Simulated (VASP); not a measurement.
# Na3Hg (R-3m) in VASP: single point with PBEsol

Aim: the single point of Na3Hg with PBEsol.

Everything below comes from runs of VASP 6.6.1. Logs are shortened: lines on timing, memory, paths and dates and some standing lists are left out, and cuts for length are marked.

## (1) The cell of the first run

It takes space group R-3m (No. 166, trigonal). The conventional cell has a = 5.364 Å, b = 5.364 Å, c = 13.183 Å, α = 90.00°, β = 90.00°, γ = 120.00°. Within 4.3 Å of Na (site symmetry -3m) lie 8 Na at 3.29 Å and 6 Hg at 3.80 Å. Within 4.3 Å of Na (site symmetry 3m) lie 4 Hg at 3.29 to 3.30 Å and 10 Na at 3.29 to 3.80 Å. Within 4.3 Å of Hg (site symmetry -3m) lie 14 Na at 3.29 to 3.80 Å.

## (2) Single point, PBEsol

Input file INCAR:

```
SYSTEM = Na3Hg
ALGO = Normal
EDIFF = 1E-6
ENCUT = 500
GGA = PS
GGA_COMPAT = .False.
ISIF = 2
ISMEAR = 0
LASPH = .True.
LCHARG = .False.
LREAL = .False.
LWAVE = .False.
NBANDS = 24
NELM = 120
PREC = Accurate
SIGMA = 0.02
```

Input file KPOINTS:

```
k-points
0
Gamma
  10 10 10
  0 0 0
```

Input file POSCAR:

```
Na3Hg
1.0
    2.6820712584      1.5484947294      4.3943644783
   -2.6820712584      1.5484947294      4.3943644783
    0.0000000000     -3.0969889596      4.3943646542
Na Hg
3 1
Direct
    0.5000000000      0.5000000000      0.5000000000
    0.2500811786      0.2500811786      0.2500811786
    0.7499188214      0.7499188214      0.7499188214
    0.0000000000      0.0000000000      0.0000000000
```

Potentials or basis: VASP PAW PBE potentials, release 64 (Na_pv, Hg).

On the command line:

```bash
$ cat potpaw_PBE.64/Na_pv/POTCAR potpaw_PBE.64/Hg/POTCAR > POTCAR
$ mpirun -np 1 vasp_std > vasp.out
```

OUTCAR:

```text
SYSTEM = Na3Hg
   EDIFF = 1E-6
   ENCUT = 500
   GGA = PS
   ISIF = 2
   ISMEAR = 0
   LASPH = .True.
   LREAL = .False.
   NELM = 120
   PREC = Accurate

 ion  position               nearest neighbor table
   1  0.500  0.500  0.500-
   2  0.250  0.250  0.250-   4 3.29   4 3.29   4 3.29   4 3.30
   3  0.750  0.750  0.750-   4 3.29   4 3.29   4 3.29   4 3.30
   4  0.000  0.000  0.000-   3 3.29   2 3.29   3 3.29   3 3.29   2 3.29   2 3.29   3 3.30   2 3.30

  LATTYP: Found a trigonal (rhomboedric) cell.
 ALAT       =     5.3760376980
 COS(alpha) =     0.5022101819

  Lattice vectors:

 A1 = (   2.6820712584,   1.5484947294,   4.3943644783)
 A2 = (  -2.6820712584,   1.5484947294,   4.3943644783)
 A3 = (   0.0000000000,  -3.0969889596,   4.3943646542)

Analysis of symmetry for initial positions (statically):
=====================================================================
 Subroutine PRICEL returns:
 Original cell was already a primitive cell.

 Routine SETGRP: Setting up the symmetry group for a
 trigonal (rhombohedral) supercell.

 Subroutine GETGRP returns: Found 12 space group operations
 (whereof 12 operations were pure point group operations)
 out of a pool of 12 trial point group operations.

The static configuration has the point symmetry D_3d.

Analysis of symmetry for dynamics (positions and initial velocities):
=====================================================================
 Subroutine PRICEL returns:
 Original cell was already a primitive cell.

 Routine SETGRP: Setting up the symmetry group for a
 trigonal (rhombohedral) supercell.

 Subroutine GETGRP returns: Found 12 space group operations
 (whereof 12 operations were pure point group operations)
 out of a pool of 12 trial point group operations.

The dynamic configuration has the point symmetry D_3d.

 Subroutine INISYM returns: Found 12 space group operations
 (whereof 12 operations are pure point group operations),
 and found     1 'primitive' translations

----------------------------------------------------------------------------------------

                                     Primitive cell

  volume of cell :     109.5033

  direct lattice vectors                    reciprocal lattice vectors
     2.682071258  1.548494729  4.394364478     0.186423086  0.107631422  0.075854725
    -2.682071258  1.548494729  4.394364478    -0.186423086  0.107631422  0.075854725
     0.000000000 -3.096988960  4.394364654     0.000000000 -0.215262835  0.075854738

  length of vectors
     5.376037698  5.376037698  5.376037698     0.228236783  0.228236783  0.228236783

  position of ions in fractional coordinates (direct lattice)
     0.500000000  0.500000000  0.500000000
     0.250081179  0.250081179  0.250081179
     0.749918821  0.749918821  0.749918821
     0.000000000  0.000000000  0.000000000

  ion indices of the primitive-cell ions
   primitive index   ion index
                 1           1
                 2           2
                 3           3
                 4           4

----------------------------------------------------------------------------------------

 KPOINTS: k-points

Automatic generation of k-mesh.
 Grid dimensions read from file:
 generate k-points for:   10   10   10

 Generating k-lattice:

  Cartesian coordinates                     Fractional coordinates (reciprocal lattice)
     0.018642309  0.010763142  0.007585473     0.100000000  0.000000000  0.000000000
    -0.018642309  0.010763142  0.007585473     0.000000000  0.100000000  0.000000000
     0.000000000 -0.021526283  0.007585474     0.000000000  0.000000000  0.100000000

  Length of vectors
     0.022823678  0.022823678  0.022823678

  Shift w.r.t. Gamma in fractional coordinates (k-lattice)
     0.000000000  0.000000000  0.000000000

 Subroutine IBZKPT returns following result:
 ===========================================

 Found    116 irreducible k-points:

 Following reciprocal coordinates:
            Coordinates               Weight
  0.000000  0.000000  0.000000      1.000000
  0.100000  0.000000 -0.000000      6.000000
  0.200000  0.000000 -0.000000      6.000000
  0.300000  0.000000  0.000000      6.000000
  0.400000  0.000000  0.000000      6.000000
  0.500000  0.000000 -0.000000      3.000000
[... 16 lines left out ...]
  0.300000  0.300000  0.000000      6.000000
  0.400000  0.300000 -0.000000     12.000000
 [... further k-points ...]
   k-points           NKPTS =    116   k-points in BZ     NKDIM =    116   number of bands    NBANDS=     24
   number of dos      NEDOS =    301   number of ions     NIONS =      4
   total plane-waves  NPLWV =  64000
   dimension x,y,z NGX =    40 NGY =   40 NGZ =   40
   dimension x,y,z NGXF=    80 NGYF=   80 NGZF=   80
   ions per type =               3   1
   NGX,Y,Z   is equivalent  to a cutoff of  12.37, 12.37, 12.37 a.u.
   NGXF,Y,Z  is equivalent  to a cutoff of  24.74, 24.74, 24.74 a.u.
 SYSTEM =  Na3Hg
   PREC   = accura    normal or accurate (medium, high low for compatibility)
   ISTART =      0    job   : 0-new  1-cont  2-samecut
   ICHARG =      2    charge: 1-file 2-atom 10-const
   ISPIN  =      1    spin polarized calculation?
   LNONCOLLINEAR =      F non collinear calculations
   LSORBIT =      F    spin-orbit coupling
   LASPH  =      T    aspherical Exc in radial PAW
   ENCUT  =  500.0 eV  36.75 Ry    6.06 a.u.   9.80  9.80  9.80*2*pi/ulx,y,z
   NELM   =    120;   NELMIN=  2; NELMDL= -5     # of ELM steps
   EDIFF  = 0.1E-05   stopping-criterion for ELM
   LREAL  =      F    real-space projection
   EDIFFG = 0.1E-04   stopping-criterion for IOM
   NSW    =      0    number of steps for IOM
   IBRION =     -1    ionic relax: 0-MD 1-quasi-New 2-CG
   NFREE  =      0    steps in history (QN), initial steepest desc. (CG)
   ISIF   =      2    stress and relaxation
   ISYM   =      2    0-nonsym 1-usesym 2-fastsym
   POTIM  = 0.5000    time-step for ionic-motion
   TEBEG  =    0.0;   TEEND  =   0.0 temperature during run
   PSTRESS=    0.0 pullay stress
   NELECT =      33.0000    total number of electrons
   NUPDOWN=      -1.0000    fix difference up-down
   EMIN   =  10.00;   EMAX   =-10.00  energy-range for DOS
   EFERMI =   0.00;   METHOD = LEGACY
   ISMEAR =     0;   SIGMA  =   0.02  broadening in eV -4-tet -1-fermi 0-gaus
   EFERMI_NEDOS =   21; number of points for ismear=-14 and -15
   IALGO  =     38    algorithm
   IMIX   =      4    mixing-type and parameters
     AMIX     =   0.40;   BMIX     =  1.00
     AMIX_MAG =   1.60;   BMIX_MAG =  1.00
  volume/ion in A,a.u.               =      27.38       184.74
  Fermi-wavevector in a.u.,A,eV,Ry     =   1.097582  2.074130 16.390756  1.204687
  Thomas-Fermi vector in A             =   2.233945
   LORBIT       =      0    0 simple, 1 ext, 2 COOP (PROOUT), +10 PAW based schemes
   GGA     = PS    functional components
   LHFCALC =     F    Hartree Fock is set to
   AEXX    =    0.0000 exact exchange contribution
   IVDW    =     0    specifies the selected vdW correction
   LEPSILON=     F    determine dielectric tensor
   LRPA    =     F    only Hartree local field effects (RPA)
 non-spin polarized calculation
 Gauss-broadening in eV      SIGMA  =   0.02
  energy-cutoff  :      500.00
  volume of cell :      109.50
 maximum number of plane-waves:      2799
   NGX = 19   NGY = 19   NGZ = 19

 number of electron      32.9999981 magnetization

 Free energy of the ion-electron system (eV)
  ---------------------------------------------------
  ext. energy  EPLUGINS =         0.00000000
  ---------------------------------------------------
  free energy    TOTEN  =        -5.30163857 eV

  energy without entropy =       -5.30099567  energy(sigma->0) =       -5.30131712

 E-fermi :   1.3886     XC(G=0):  -8.0600

 val. band max:        1.3873367334   @ k =  -0.3000  -0.4000   0.1000
 cond. band min:       1.3980716616   @ k =  -0.4000   0.4000   0.1000
 fundamental gap:      0.0107349282
 Fermi energy:         1.3885684226

 k-point     1 :       0.0000    0.0000    0.0000
  band No.  band energies     occupation
      1     -23.4500      2.00000
      2     -23.4500      2.00000
      3     -23.4491      2.00000
      4     -23.0871      2.00000
      5     -23.0871      2.00000
      6     -23.0865      2.00000
[... 16 lines left out ...]
     23       7.0093      0.00000
     24       7.0110      0.00000

 k-point     2 :       0.1000    0.0000   -0.0000
  band No.  band energies     occupation
      1     -23.4501      2.00000
      2     -23.4501      2.00000
      3     -23.4492      2.00000
      4     -23.0867      2.00000
      5     -23.0865      2.00000
      6     -23.0860      2.00000
[... 16 lines left out ...]
     23       6.3651      0.00000
     24       6.3684      0.00000

 k-point     3 :       0.2000    0.0000   -0.0000
  band No.  band energies     occupation
      1     -23.4503      2.00000
      2     -23.4502      2.00000
      3     -23.4494      2.00000
      4     -23.0855      2.00000
      5     -23.0851      2.00000
      6     -23.0847      2.00000
[... 16 lines left out ...]
     23       6.2423      0.00000
     24       6.3946      0.00000

 k-point     4 :       0.3000    0.0000    0.0000
  band No.  band energies     occupation
      1     -23.4506      2.00000
      2     -23.4503      2.00000
      3     -23.4496      2.00000
      4     -23.0837      2.00000
      5     -23.0833      2.00000
      6     -23.0828      2.00000
[... 16 lines left out ...]
     23       6.8968      0.00000
     24       6.9313      0.00000

 k-point     5 :       0.4000    0.0000    0.0000
  band No.  band energies     occupation
      1     -23.4508      2.00000
      2     -23.4505      2.00000
      3     -23.4498      2.00000
      4     -23.0816      2.00000
      5     -23.0814      2.00000
      6     -23.0809      2.00000
[... 16 lines left out ...]
     23       7.7335      0.00000
     24       7.7700      0.00000

 k-point     6 :       0.5000    0.0000   -0.0000
  band No.  band energies     occupation
      1     -23.4509      2.00000
      2     -23.4505      2.00000
      3     -23.4499      2.00000
      4     -23.0804      2.00000
      5     -23.0801      2.00000
      6     -23.0794      2.00000
[... 16 lines left out ...]
     23       8.3046      0.00000
     24       8.3415      0.00000
[... 379 lines left out ...]
 k-point    21 :      -0.3000    0.2000   -0.0000
  band No.  band energies     occupation
      1     -23.4508      2.00000
      2     -23.4506      2.00000
      3     -23.4499      2.00000
      4     -23.0867      2.00000
      5     -23.0814      2.00000
      6     -23.0790      2.00000
[... 16 lines left out ...]
     23       7.2057      0.00000
     24       7.7166      0.00000

 k-point    22 :      -0.2000    0.2000    0.0000
  band No.  band energies     occupation
      1     -23.4507      2.00000
      2     -23.4504      2.00000
      3     -23.4498      2.00000
      4     -23.0866      2.00000
      5     -23.0813      2.00000
      6     -23.0804      2.00000
[... 16 lines left out ...]
     23       6.4705      0.00000
     24       7.7704      0.00000

 k-point    23 :       0.3000    0.3000    0.0000
  band No.  band energies     occupation
      1     -23.4513      2.00000
      2     -23.4508      2.00000
      3     -23.4489      2.00000
      4     -23.0860      2.00000
      5     -23.0857      2.00000
      6     -23.0843      2.00000
[... 16 lines left out ...]
     23       7.7035      0.00000
     24       8.1578      0.00000

 k-point    24 :       0.4000    0.3000   -0.0000
  band No.  band energies     occupation
      1     -23.4515      2.00000
      2     -23.4510      2.00000
      3     -23.4489      2.00000
      4     -23.0870      2.00000
      5     -23.0855      2.00000
      6     -23.0851      2.00000
[... 16 lines left out ...]
     23       8.4409      0.00000
     24       8.8891      0.00000

 [... further k-points ...]

------------------------ aborting loop because EDIFF is reached ----------------------------------------

  FORCE on cell =-STRESS in cart. coord.  units (eV):
  Direction    XX          YY          ZZ          XY          YZ          ZX
  --------------------------------------------------------------------------------------
  -------------------------------------------------------------------------------------
  Total       -0.0244609     -0.0244609     -0.0209525      0.0000000      0.0000000      0.0000000
  in kB       -0.3578950     -0.3578950     -0.3065625      0.0000000      0.0000000      0.0000000
  external PRESSURE =      -0.3407842 kB  Pullay stress =       0.0000000 kB

 VOLUME and BASIS-vectors are now :
 -----------------------------------------------------------------------------
  energy-cutoff  :      500.00
  volume of cell :      109.50
      direct lattice vectors                 reciprocal lattice vectors
     2.682071258  1.548494729  4.394364478     0.186423086  0.107631422  0.075854725
    -2.682071258  1.548494729  4.394364478    -0.186423086  0.107631422  0.075854725
     0.000000000 -3.096988960  4.394364654     0.000000000 -0.215262835  0.075854738

 POSITION                                       TOTAL-FORCE (eV/Angst)
 -----------------------------------------------------------------------------------
      0.00000      0.00000      6.59155         0.000000      0.000000      0.000000
      0.00000      0.00000      3.29684        -0.000000      0.000000      0.000221
      0.00000      0.00000      9.88625        -0.000000     -0.000000     -0.000221
      0.00000      0.00000      0.00000        -0.000000      0.000000      0.000000
 -----------------------------------------------------------------------------------
    total drift:                                0.000000     -0.000000      0.000000

  FREE ENERGIE OF THE ION-ELECTRON SYSTEM (eV)
  ---------------------------------------------------
  free  energy   TOTEN  =        -5.3016385749 eV

  energy  without entropy=       -5.3009956663  energy(sigma->0) =       -5.30131712
```

Wall time 3.1 min (1 thread of Intel Xeon 8481C, shared host); peak memory 0.41 GiB.

What came out:

```yaml
Free_energy: -5.3016 eV
Pressure: 0.0 GPa
Band_gap_on_the_k_mesh: zero (an odd number of electrons rules out a gap without spin polarisation)
```

Caveat: the PAW data sets were made with another functional, which shifts forces and pressure a little; spin-orbit coupling is left out, which moves the levels of the heavy elements.
